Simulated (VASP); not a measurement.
# AcBr3: NMR shieldings, part 3 of 3

Aim: NMR shielding tensors and field gradients of AcBr3. The cell has space group P6_3/m. The start is a cell from a database of measured crystal structures.

VASP 6.6.1, plane waves and PAW; the level of theory is named at each step.

So far. Step 2 (Ground state): The cell has a gap of 3.78 eV on this mesh and a pressure of -2.9 GPa, which holds the misfit of the given cell and coordinates with this functional, and any error of cutoff, mesh and data sets. Spin-orbit coupling is left out, which can shift or reorder these edges. Forces of up to 0.37 eV/Å remain in these settings, with PBE data sets under LDA.

The database entry behind the starting cell is an old determination (1948), so it need not match the best structure at ambient conditions.

## Step 3: Shielding tensors (continued)

Level of this step: chemical shifts by linear response (GIPAW), LDA; plane waves and PAW (Ac, Br) (VASP).

OUTCAR, selected parts (step 3):

```text
 Found      9 irreducible k-points:

   dimension x,y,z NGX =    48 NGY =   48 NGZ =   28
   dimension x,y,z NGXF=    96 NGYF=   96 NGZF=   56

   ENCUT  =  310.0 eV  22.78 Ry    4.77 a.u.  11.59 11.59  6.73*2*pi/ulx,y,z

   NELECT =      64.0000    total number of electrons

  Total       -4.6753449     -4.6753449     -4.8176706     -0.0000001      0.0000000     -0.0000000
  in kB      -28.3187250    -28.3187250    -29.1807963     -0.0000003      0.0000000     -0.0000000
  external PRESSURE =     -28.6060821 kB  Pullay stress =       0.0000000 kB

  energy-cutoff  :      310.00
  volume of cell :      264.52
      direct lattice vectors                 reciprocal lattice vectors
     8.070000000  0.000000000  0.000000000     0.123915737  0.071542784  0.000000000
    -4.035000000  6.988825009  0.000000000     0.000000000  0.143085569  0.000000000
     0.000000000  0.000000000  4.690000000     0.000000000  0.000000000  0.213219616

 POSITION                                       TOTAL-FORCE (eV/Angst)
 -----------------------------------------------------------------------------------
      4.03500      2.32961      3.51750         0.000000      0.000000     -0.000000
     -0.00000      4.65922      1.17250         0.000000     -0.000000     -0.000000
     -1.34366      6.40875      3.51750         0.353063     -0.110507     -0.000000
      4.87831      4.36802      1.17250         0.080830     -0.361015      0.000000
      2.18697      4.94809      3.51750        -0.272233     -0.250509      0.000000
      5.37866      0.58007      1.17250        -0.353063      0.110507      0.000000
     -0.84331      2.62081      3.51750        -0.080830      0.361015     -0.000000
      1.84803      2.04074      1.17250         0.272233      0.250509      0.000000
 -----------------------------------------------------------------------------------
    total drift:                               -0.000001      0.000000     -0.000000

 Electric field gradients after diagonalization (V/A^2)
 (convention: |V_zz| > |V_xx| > |V_yy|)
----------------------------------------------------------------------
 ion       V_xx      V_yy      V_zz     asymmetry (V_yy - V_xx)/ V_zz
----------------------------------------------------------------------
   1      16.391    16.389   -32.780       0.000
   2      16.391    16.389   -32.780       0.000
   3      58.058    10.665   -68.723       0.690
   4      58.059    10.665   -68.723       0.690
   5      58.057    10.665   -68.722       0.690
   6      58.058    10.665   -68.723       0.690
   7      58.059    10.665   -68.723       0.690
   8      58.057    10.665   -68.722       0.690
----------------------------------------------------------------------

  ORBITAL MAGNETIC SUSCEPTIBILITY, excluding core contribution
 -------------------------------------------------------------
  Approximate magnetic susceptibility, pGv (10^-6 cm^3/mole)
     1       -175.692715         -0.133135          0.000000
     2          0.192281       -175.196149          0.000000
     3          0.000000          0.000000       -174.975364
 -------------------------------------------------------------
  Approximate magnetic susceptibility, vGv (10^-6 cm^3/mole)
     1       -143.475465         -0.006892          0.000000
     2          0.045394       -142.815783          0.000000
     3          0.000000          0.000000       -142.861040

  CSA tensor (J. Mason, Solid State Nucl. Magn. Reson. 2, 285 (1993))
  for chemical shielding  (including the isotropic core contribution)

  BDIR labels direction of applied magnetic field (i.e. B0)
  For BDIR==1, B0 along x-axis, etc.
  Induced field listed along cartesian directions for each BDIR
 ------------------------------------------------------------------------------------------
                 EXCLUDING G=0 CONTRIBUTION              INCLUDING G=0 CONTRIBUTION
 ------------------------------------------------------------------------------------------
  ion  BDIR            X           Y           Z                X           Y           Z
          (   iso_shield        span        skew ) (   iso_shield        span        skew )
 ------------------------------------------------------------------------------------------
    1     1    8579.0730      7.1953      0.0000        8591.9926      7.2023      0.0000
          2      -7.1941   8579.0370      0.0000          -7.2043   8591.9305      0.0000
          3       0.0000      0.0000   8683.0256           0.0000      0.0000   8695.9074
          (    8613.7118    103.9886      0.9993 ) (    8626.6102    103.9770      0.9988 )

    2     1    8579.0730      7.1953      0.0000        8591.9926      7.2023      0.0000
          2      -7.1941   8579.0370      0.0000          -7.2043   8591.9305      0.0000
          3       0.0000      0.0000   8683.0256           0.0000      0.0000   8695.9074
          (    8613.7118    103.9886      0.9993 ) (    8626.6102    103.9770      0.9988 )

    3     1    1730.6890   -110.8476     -0.0000        1743.6086   -110.8406     -0.0000
          2     -95.7247   1842.5325      0.0000         -95.7348   1855.4260      0.0000
          3       0.0000     -0.0000   1862.6366           0.0000     -0.0000   1875.5185
          (    1811.9527    234.9065     -0.6473 ) (    1824.8510    234.8969     -0.6471 )

    4     1    1725.1348     92.5278     -0.0000        1738.0544     92.5348     -0.0000
          2     107.6384   1848.1029      0.0000         107.6282   1860.9963      0.0000
          3      -0.0000      0.0000   1862.6909          -0.0000      0.0000   1875.5727
          (    1811.9762    234.9205     -0.6476 ) (    1824.8745    234.9042     -0.6475 )

    5     1    1904.0255     -4.3655     -0.0000        1916.9451     -4.3585     -0.0000
          2      10.7550   1669.2379      0.0000          10.7448   1682.1314      0.0000
          3      -0.0000     -0.0000   1862.6915          -0.0000     -0.0000   1875.5733
          (    1811.9849    234.8745     -0.6477 ) (    1824.8833    234.9006     -0.6474 )

    6     1    1730.6890   -110.8476     -0.0000        1743.6086   -110.8406     -0.0000
          2     -95.7247   1842.5325      0.0000         -95.7348   1855.4260      0.0000
          3       0.0000     -0.0000   1862.6366           0.0000     -0.0000   1875.5185
          (    1811.9527    234.9065     -0.6473 ) (    1824.8510    234.8969     -0.6471 )

    7     1    1725.1348     92.5278     -0.0000        1738.0544     92.5348     -0.0000
          2     107.6384   1848.1029      0.0000         107.6282   1860.9963      0.0000
          3      -0.0000      0.0000   1862.6909          -0.0000      0.0000   1875.5727
          (    1811.9762    234.9205     -0.6476 ) (    1824.8745    234.9042     -0.6475 )

    8     1    1904.0255     -4.3655     -0.0000        1916.9451     -4.3585     -0.0000
          2      10.7550   1669.2379      0.0000          10.7448   1682.1314      0.0000
          3      -0.0000     -0.0000   1862.6915          -0.0000     -0.0000   1875.5733
          (    1811.9849    234.8745     -0.6477 ) (    1824.8833    234.9006     -0.6474 )
 ------------------------------------------------------------------------------------------

[... 6 parts as in an earlier step ...]

[... 1 further part left out ...]
```

The atoms bear forces, and field gradients depend strongly on their positions. Spin-orbit coupling is left out, which changes shieldings on and beside heavy atoms by much.

This step gave:

```yaml
free_energy_toten: -39.06 eV
fermi_energy: 1.363 eV
pressure: -2.861 GPa
```

Valence and core; the G = 0 term is that of a spherical sample. NMR shielding, by row:

```
atom  isotropic shielding (ppm)  span (ppm)     skew  isotropic shielding without the G = 0 term (ppm)
 Ac1                       8627         104   0.9988                                              8614
 Ac2                       8627         104   0.9988                                              8614
 Br3                       1825       234.9  -0.6471                                              1812
 Br4                       1825       234.9  -0.6475                                              1812
 Br5                       1825       234.9  -0.6474                                              1812
 Br6                       1825       234.9  -0.6471                                              1812
 Br7                       1825       234.9  -0.6475                                              1812
 Br8                       1825       234.9  -0.6474                                              1812
```

Electric field gradients, by row:

| atom | Vxx (V/Å²) | Vyy (V/Å²) | Vzz (V/Å²) | asymmetry |
| --- | --- | --- | --- | --- |
| Ac1 | 16.39 | 16.39 | -32.78 | 0 |
| Ac2 | 16.39 | 16.39 | -32.78 | 0 |
| Br3 | 58.06 | 10.66 | -68.72 | 0.69 |
| Br4 | 58.06 | 10.66 | -68.72 | 0.69 |
| Br5 | 58.06 | 10.66 | -68.72 | 0.69 |
| Br6 | 58.06 | 10.66 | -68.72 | 0.69 |
| Br7 | 58.06 | 10.66 | -68.72 | 0.69 |
| Br8 | 58.06 | 10.66 | -68.72 | 0.69 |

## Step 4: Summary of results

```
Ac, isotropic shielding : 8626.6 ppm
Br, isotropic shielding : 1824.8, 1824.9 ppm
```

**Reading.** At LDA the isotropic shieldings are Ac 8626.6 ppm; Br 1824.8, 1824.9 ppm. The widest tensor is that of Br4, with a span (largest less smallest principal value) of 235 ppm. The largest field gradient is Vzz = -68.7 V/Å² at Br3. Shifts were not obtained, since a shift is the shielding of a reference compound, computed alike, less these values; differences between sites of one element need no reference, and the more shielded site has the lower shift. The G = 0 term is the part set by the sample's shape, taken here for a sphere. Spin-orbit effects on the shifts of and near heavy atoms are left out. No finer mesh was run. The cell has space group P6_3/m. The atoms weren't relaxed and carry forces of up to 0.37 eV/Å at LDA in the first shielding run, so the numbers belong to the given coordinates, and a relaxation would change them.

Run times and hardware (VASP, LDA, AcBr3, 8 atoms, k-mesh 3×3×4), all on 8 MPI ranks of AMD EPYC 7R43 (Zen 3), shared host:

| run | cutoff | wall time |
| --- | --- | --- |
| SCF | 400 eV | 38 s |
| NMR shieldings and field gradients | 310 eV | 15 min |

[Lines on the potential files, build, host, timing and source positions are cut from VASP's logs without a mark.]

[Logs are printed without paths, hosts, clocks, repeated set-up lines and the standing remarks that a program may print on its own settings, such as how far it seeks lower states.]

[Hosts, paths, dates, database ids (printed as entryN), source tags and the programs' standing remarks are cut or masked in the printed files.]
